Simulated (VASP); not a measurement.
# TlCrSe2 (R-3m) in VASP: further runs

Runs on TlCrSe2. Level: PBEsol. Tasks: single point.

Program: VASP 6.6.1. These are calculated values, not measurements. Logs are shortened: lines on timing, memory, paths and dates and some standing lists are left out, and cuts for length are marked.

## 1. The cell of the first run

It takes space group R-3m (No. 166, trigonal). The conventional cell has a = 3.705 Å, b = 3.705 Å, c = 28.563 Å, α = 90.00°, β = 90.00°, γ = 120.00°. Within 3.4 Å of Cr (site symmetry -3m) lie 6 Se at 2.59 Å. Within 4.3 Å of Tl (site symmetry -3m) lie 2 Se at 3.30 Å and 6 Tl at 3.70 Å. Within 3.4 Å of Se (site symmetry 3m) lie 3 Cr at 2.59 Å and 1 Tl at 3.30 Å.

## 2. Single point, PBEsol

The input, INCAR:

```
  PREC = Accurate
  ENCUT = 520
  EDIFF = 1E-6
  ISMEAR = 0
  SIGMA = 0.1
  LREAL = False
  LASPH = True
  NELM = 60
  ALGO = Normal
  ISIF = 2
  LWAVE = False
  LCHARG = False
  GGA = PS
  NBANDS = 26
```

The input, KPOINTS:

```
regular mesh
0
Gamma
  12 12 12
```

The input, POSCAR:

```
TlCrSe2
1.0
    1.8523989278      1.0694830196      9.5211448043
   -1.8523989278      1.0694830196      9.5211448043
    0.0000000000     -2.1389660392      9.5211448043
Cr Tl Se
1 1 2
Direct
    0.0000000000      0.0000000000      0.0000000000
    0.5000000000      0.5000000000      0.5000000000
    0.3846323300      0.3846323300      0.3846323300
    0.6153676700      0.6153676700      0.6153676700
```

Potentials or basis: VASP PAW PBE potentials, release 64 (Cr_pv, Tl_d, Se).

Run with:

```console
cat potpaw_PBE.64/Cr_pv/POTCAR potpaw_PBE.64/Tl_d/POTCAR potpaw_PBE.64/Se/POTCAR > POTCAR
mpirun -np 1 vasp_std > vasp.out
```

OUTCAR:

```text
PREC = Accurate
   ENCUT = 520
   EDIFF = 1E-6
   ISMEAR = 0
   LREAL = False
   LASPH = True
   NELM = 60
   ISIF = 2
   GGA = PS

 ion  position               nearest neighbor table
   1  0.000  0.000  0.000-   4 2.59   3 2.59   4 2.59   4 2.59   3 2.59   3 2.59
   2  0.500  0.500  0.500-   3 3.30   4 3.30
   3  0.385  0.385  0.385-   1 2.59   1 2.59   1 2.59   2 3.30
   4  0.615  0.615  0.615-   1 2.59   1 2.59   1 2.59   2 3.30

  LATTYP: Found a trigonal (rhomboedric) cell.
 ALAT       =     9.7584514192
 COS(alpha) =     0.9279328697

  Lattice vectors:

 A1 = (   1.8523989278,   1.0694830196,   9.5211448043)
 A2 = (  -1.8523989278,   1.0694830196,   9.5211448043)
 A3 = (   0.0000000000,  -2.1389660392,   9.5211448043)

Analysis of symmetry for initial positions (statically):
=====================================================================
 Subroutine PRICEL returns:
 Original cell was already a primitive cell.

 Routine SETGRP: Setting up the symmetry group for a
 trigonal (rhombohedral) supercell.

 Subroutine GETGRP returns: Found 12 space group operations
 (whereof 12 operations were pure point group operations)
 out of a pool of 12 trial point group operations.

The static configuration has the point symmetry D_3d.

Analysis of symmetry for dynamics (positions and initial velocities):
=====================================================================
 Subroutine PRICEL returns:
 Original cell was already a primitive cell.

 Routine SETGRP: Setting up the symmetry group for a
 trigonal (rhombohedral) supercell.

 Subroutine GETGRP returns: Found 12 space group operations
 (whereof 12 operations were pure point group operations)
 out of a pool of 12 trial point group operations.

The dynamic configuration has the point symmetry D_3d.

 Subroutine INISYM returns: Found 12 space group operations
 (whereof 12 operations are pure point group operations),
 and found     1 'primitive' translations

----------------------------------------------------------------------------------------

                                     Primitive cell

  volume of cell :     113.1746

  direct lattice vectors                    reciprocal lattice vectors
     1.852398928  1.069483020  9.521144804     0.269920260  0.155838535  0.035009796
    -1.852398928  1.069483020  9.521144804    -0.269920260  0.155838535  0.035009796
     0.000000000 -2.138966039  9.521144804     0.000000000 -0.311677069  0.035009796

  length of vectors
     9.758451419  9.758451419  9.758451419     0.313637181  0.313637181  0.313637181

  position of ions in fractional coordinates (direct lattice)
     0.000000000  0.000000000  0.000000000
     0.500000000  0.500000000  0.500000000
     0.384632330  0.384632330  0.384632330
     0.615367670  0.615367670  0.615367670

  ion indices of the primitive-cell ions
   primitive index   ion index
                 1           1
                 2           2
                 3           3
                 4           4

----------------------------------------------------------------------------------------

 KPOINTS: regular mesh

Automatic generation of k-mesh.
 Grid dimensions read from file:
 generate k-points for:   12   12   12

 Generating k-lattice:

  Cartesian coordinates                     Fractional coordinates (reciprocal lattice)
     0.022493355  0.012986545  0.002917483     0.083333333  0.000000000  0.000000000
    -0.022493355  0.012986545  0.002917483     0.000000000  0.083333333  0.000000000
     0.000000000 -0.025973089  0.002917483     0.000000000  0.000000000  0.083333333

  Length of vectors
     0.026136432  0.026136432  0.026136432

  Shift w.r.t. Gamma in fractional coordinates (k-lattice)
     0.000000000  0.000000000  0.000000000

 Subroutine IBZKPT returns following result:
 ===========================================

 Found    189 irreducible k-points:

 Following reciprocal coordinates:
            Coordinates               Weight
  0.000000  0.000000  0.000000      1.000000
  0.083333 -0.000000  0.000000      6.000000
  0.166667  0.000000  0.000000      6.000000
  0.250000  0.000000  0.000000      6.000000
  0.333333 -0.000000  0.000000      6.000000
  0.416667  0.000000  0.000000      6.000000
[... 16 lines left out ...]
  0.500000  0.166667  0.000000     12.000000
 -0.416667  0.166667 -0.000000     12.000000
 [... further k-points ...]
   k-points           NKPTS =    189   k-points in BZ     NKDIM =    189   number of bands    NBANDS=     26
   number of dos      NEDOS =    301   number of ions     NIONS =      4
   total plane-waves  NPLWV = 512000
   dimension x,y,z NGX =    80 NGY =   80 NGZ =   80
   dimension x,y,z NGXF=   160 NGYF=  160 NGZF=  160
   ions per type =               1   1   2
   NGX,Y,Z   is equivalent  to a cutoff of  13.63, 13.63, 13.63 a.u.
   NGXF,Y,Z  is equivalent  to a cutoff of  27.26, 27.26, 27.26 a.u.
 SYSTEM =  unknown system
   PREC   = accura    normal or accurate (medium, high low for compatibility)
   ISTART =      0    job   : 0-new  1-cont  2-samecut
   ICHARG =      2    charge: 1-file 2-atom 10-const
   ISPIN  =      1    spin polarized calculation?
   LNONCOLLINEAR =      F non collinear calculations
   LSORBIT =      F    spin-orbit coupling
   LASPH  =      T    aspherical Exc in radial PAW
   ENCUT  =  520.0 eV  38.22 Ry    6.18 a.u.  18.14 18.14 18.14*2*pi/ulx,y,z
   NELM   =     60;   NELMIN=  2; NELMDL= -5     # of ELM steps
   EDIFF  = 0.1E-05   stopping-criterion for ELM
   LREAL  =      F    real-space projection
   EDIFFG = 0.1E-04   stopping-criterion for IOM
   NSW    =      0    number of steps for IOM
   IBRION =     -1    ionic relax: 0-MD 1-quasi-New 2-CG
   NFREE  =      0    steps in history (QN), initial steepest desc. (CG)
   ISIF   =      2    stress and relaxation
   ISYM   =      2    0-nonsym 1-usesym 2-fastsym
   POTIM  = 0.5000    time-step for ionic-motion
   TEBEG  =    0.0;   TEEND  =   0.0 temperature during run
   PSTRESS=    0.0 pullay stress
   NELECT =      37.0000    total number of electrons
   NUPDOWN=      -1.0000    fix difference up-down
   EMIN   =  10.00;   EMAX   =-10.00  energy-range for DOS
   EFERMI =   0.00;   METHOD = LEGACY
   ISMEAR =     0;   SIGMA  =   0.10  broadening in eV -4-tet -1-fermi 0-gaus
   EFERMI_NEDOS =   21; number of points for ismear=-14 and -15
   IALGO  =     38    algorithm
   IMIX   =      4    mixing-type and parameters
     AMIX     =   0.40;   BMIX     =  1.00
     AMIX_MAG =   1.60;   BMIX_MAG =  1.00
  volume/ion in A,a.u.               =      28.29       190.93
  Fermi-wavevector in a.u.,A,eV,Ry     =   1.127784  2.131202 17.305195  1.271896
  Thomas-Fermi vector in A             =   2.264471
   LORBIT       =      0    0 simple, 1 ext, 2 COOP (PROOUT), +10 PAW based schemes
   GGA     = PS    functional components
   LHFCALC =     F    Hartree Fock is set to
   AEXX    =    0.0000 exact exchange contribution
   IVDW    =     0    specifies the selected vdW correction
   LEPSILON=     F    determine dielectric tensor
   LRPA    =     F    only Hartree local field effects (RPA)
 non-spin polarized calculation
 Gauss-broadening in eV      SIGMA  =   0.10
  energy-cutoff  :      520.00
  volume of cell :      113.17
 maximum number of plane-waves:      3074
 NGX is ok and might be reduce to    80
   NGX = 37   NGY = 37   NGZ = 37

 number of electron      36.9999999 magnetization

 Free energy of the ion-electron system (eV)
  ---------------------------------------------------
  ext. energy  EPLUGINS =         0.00000000
  ---------------------------------------------------
  free energy    TOTEN  =       -20.53748953 eV

  energy without entropy =      -20.49854431  energy(sigma->0) =      -20.51801692

 E-fermi :   3.3706     XC(G=0):  -9.2059

 val. band max:        3.3703185667   @ k =  -0.2500   0.4167   0.2500
 cond. band min:       3.3724273996   @ k =  -0.2500   0.2500   0.0833
 fundamental gap:      0.0021088329
 Fermi energy:         3.3705906887

 k-point     1 :       0.0000    0.0000    0.0000
  band No.  band energies     occupation
      1     -39.8968      2.00000
      2     -39.8968      2.00000
      3     -39.7422      2.00000
      4     -10.2863      2.00000
      5      -9.3403      2.00000
      6      -8.1046      2.00000
[... 18 lines left out ...]
     25       8.5143      0.00000
     26      10.4998      0.00000

 k-point     2 :       0.0833   -0.0000    0.0000
  band No.  band energies     occupation
      1     -39.8977      2.00000
      2     -39.8970      2.00000
      3     -39.7420      2.00000
      4     -10.2291      2.00000
      5      -9.3137      2.00000
      6      -8.0945      2.00000
[... 18 lines left out ...]
     25       8.9337      0.00000
     26       9.8491      0.00000

 k-point     3 :       0.1667    0.0000    0.0000
  band No.  band energies     occupation
      1     -39.9002      2.00000
      2     -39.8976      2.00000
      3     -39.7416      2.00000
      4     -10.0653      2.00000
      5      -9.2405      2.00000
      6      -8.1053      2.00000
[... 18 lines left out ...]
     25       9.5181      0.00000
     26       9.7334      0.00000

 k-point     4 :       0.2500    0.0000    0.0000
  band No.  band energies     occupation
      1     -39.9036      2.00000
      2     -39.8984      2.00000
      3     -39.7410      2.00000
      4      -9.8200      2.00000
      5      -9.1415      2.00000
      6      -8.1317      2.00000
[... 18 lines left out ...]
     25       9.2738      0.00000
     26       9.4276      0.00000

 k-point     5 :       0.3333   -0.0000    0.0000
  band No.  band energies     occupation
      1     -39.9069      2.00000
      2     -39.8993      2.00000
      3     -39.7405      2.00000
      4      -9.5378      2.00000
      5      -9.0508      2.00000
      6      -8.1591      2.00000
[... 18 lines left out ...]
     25       8.8717      0.00000
     26       8.8794      0.00000

 k-point     6 :       0.4167    0.0000    0.0000
  band No.  band energies     occupation
      1     -39.9094      2.00000
      2     -39.8999      2.00000
      3     -39.7400      2.00000
      4      -9.2827      2.00000
      5      -9.0110      2.00000
      6      -8.1792      2.00000
[... 427 lines left out ...]
 k-point    21 :       0.3333    0.1667    0.0000
  band No.  band energies     occupation
      1     -39.9046      2.00000
      2     -39.8995      2.00000
      3     -39.7407      2.00000
      4      -9.6851      2.00000
      5      -9.0986      2.00000
      6      -8.0897      2.00000
[... 18 lines left out ...]
     25       7.8059      0.00000
     26      10.0998      0.00000

 k-point    22 :       0.4167    0.1667    0.0000
  band No.  band energies     occupation
      1     -39.9069      2.00000
      2     -39.9008      2.00000
      3     -39.7402      2.00000
      4      -9.4291      2.00000
      5      -9.0215      2.00000
      6      -8.0960      2.00000
[... 18 lines left out ...]
     25       7.1582      0.00000
     26       9.7017      0.00000

 k-point    23 :       0.5000    0.1667    0.0000
  band No.  band energies     occupation
      1     -39.9086      2.00000
      2     -39.9018      2.00000
      3     -39.7399      2.00000
      4      -9.2038      2.00000
      5      -8.9849      2.00000
      6      -8.1069      2.00000
[... 18 lines left out ...]
     25       7.5391      0.00000
     26       9.1970      0.00000

 k-point    24 :      -0.4167    0.1667   -0.0000
  band No.  band energies     occupation
      1     -39.9092      2.00000
      2     -39.9022      2.00000
      3     -39.7397      2.00000
      4      -9.1002      2.00000
      5      -8.9866      2.00000
      6      -8.1115      2.00000
[... 18 lines left out ...]
     25       7.6824      0.00000
     26       8.9763      0.00000

 [... further k-points ...]

------------------------ aborting loop because EDIFF is reached ----------------------------------------

  FORCE on cell =-STRESS in cart. coord.  units (eV):
  Direction    XX          YY          ZZ          XY          YZ          ZX
  --------------------------------------------------------------------------------------
  -------------------------------------------------------------------------------------
  Total       -7.8917838     -7.8917838     -5.5534184      0.0000000      0.0000000      0.0000000
  in kB     -111.7215436   -111.7215436    -78.6180270      0.0000000      0.0000000      0.0000000
  external PRESSURE =    -100.6870381 kB  Pullay stress =       0.0000000 kB

 VOLUME and BASIS-vectors are now :
 -----------------------------------------------------------------------------
  energy-cutoff  :      520.00
  volume of cell :      113.17
      direct lattice vectors                 reciprocal lattice vectors
     1.852398928  1.069483020  9.521144804     0.269920260  0.155838535  0.035009796
    -1.852398928  1.069483020  9.521144804    -0.269920260  0.155838535  0.035009796
     0.000000000 -2.138966039  9.521144804     0.000000000 -0.311677069  0.035009796

 POSITION                                       TOTAL-FORCE (eV/Angst)
 -----------------------------------------------------------------------------------
      0.00000      0.00000      0.00000         0.000000     -0.000000     -0.000000
      0.00000      0.00000     14.28172         0.000000     -0.000000      0.000000
      0.00000      0.00000     10.98642         0.000000      0.000000     -1.114623
      0.00000      0.00000     17.57701         0.000000     -0.000000      1.114623
 -----------------------------------------------------------------------------------
    total drift:                                0.000000     -0.000000      0.000000

  FREE ENERGIE OF THE ION-ELECTRON SYSTEM (eV)
  ---------------------------------------------------
  free  energy   TOTEN  =       -20.5374895343 eV

  energy  without entropy=      -20.4985443060  energy(sigma->0) =      -20.51801692
```

Wall time 57 min (1 thread of Intel Xeon 6975P-C (Granite Rapids), shared host); peak memory 1.4 GiB.

Results:

* Free energy: -20.5375 eV
* Pressure: -10.1 GPa
* Largest force: 1.115 eV/Å
* Band gap on the k mesh: zero (an odd number of electrons rules out a gap without spin polarisation)

Forces on the atoms (eV/Å):
```
Cr   0.000  0.000  0.000
Tl   0.000  0.000  0.000
Se   0.000  0.000 -1.115
Se   0.000  0.000  1.115
```

Caveat: the cell stands under tension; the PAW data sets were made with another functional, which shifts forces and pressure a little; spin-orbit coupling is left out, which moves the levels of the heavy elements; an odd number of electrons without spin polarisation forces a metal; a magnetic or distorted state may lie lower; the run has no spin polarisation. With open d or f shells a metallic result of PBEsol can be an artefact of self-interaction; +U or a hybrid may open a gap.

(Continued in part 2 of 3.)
